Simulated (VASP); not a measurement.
Li9Sb3S8 (a cell with a defect), 20 atoms in the cell. The cell holds a defect, 20 atoms: a = 6.813 Å, b = 6.813 Å, c = 9.399 Å, α = 90.67°, β = 90.67°, γ = 104.00°.  The cell isn't the ideal one: atom 18 (S) set half-way to the vacancy, atoms relaxed in the symmetry of that start.

```yaml
Program: VASP 6.6.1
Task: single point
Functional: PBE
Potentials_or_basis: VASP PAW PBE potentials, release 64 (Li_sv, Sb, S)
Cutoff: 520 eV
k_mesh: 4 × 4 × 2
Occupations: gaussian, width 0.05 eV
Spin: no spin polarisation
Dipole_correction: no
Further_INCAR_settings: LREAL = Auto; ALGO = Fast; EDIFF = 1e-07; NBANDS = 61
```

Potentials or basis: VASP PAW PBE potentials, release 64 (Li_sv, Sb, S).

Command:

```console
$ cat potpaw_PBE.64/Li_sv/POTCAR potpaw_PBE.64/Sb/POTCAR potpaw_PBE.64/S/POTCAR > POTCAR
$ mpirun -np 1 vasp_std > vasp.out
```

Hardware: 1 thread of Intel(R) Xeon(R) 6975P-C (Granite Rapids), on a shared host.

How long does it take, and how much memory?

Wall time 20 min on 1 thread of Intel(R) Xeon(R) 6975P-C (Granite Rapids), with other jobs on the host, peak memory 0.65 GiB. Counts: scf iterations 43, k points 20.
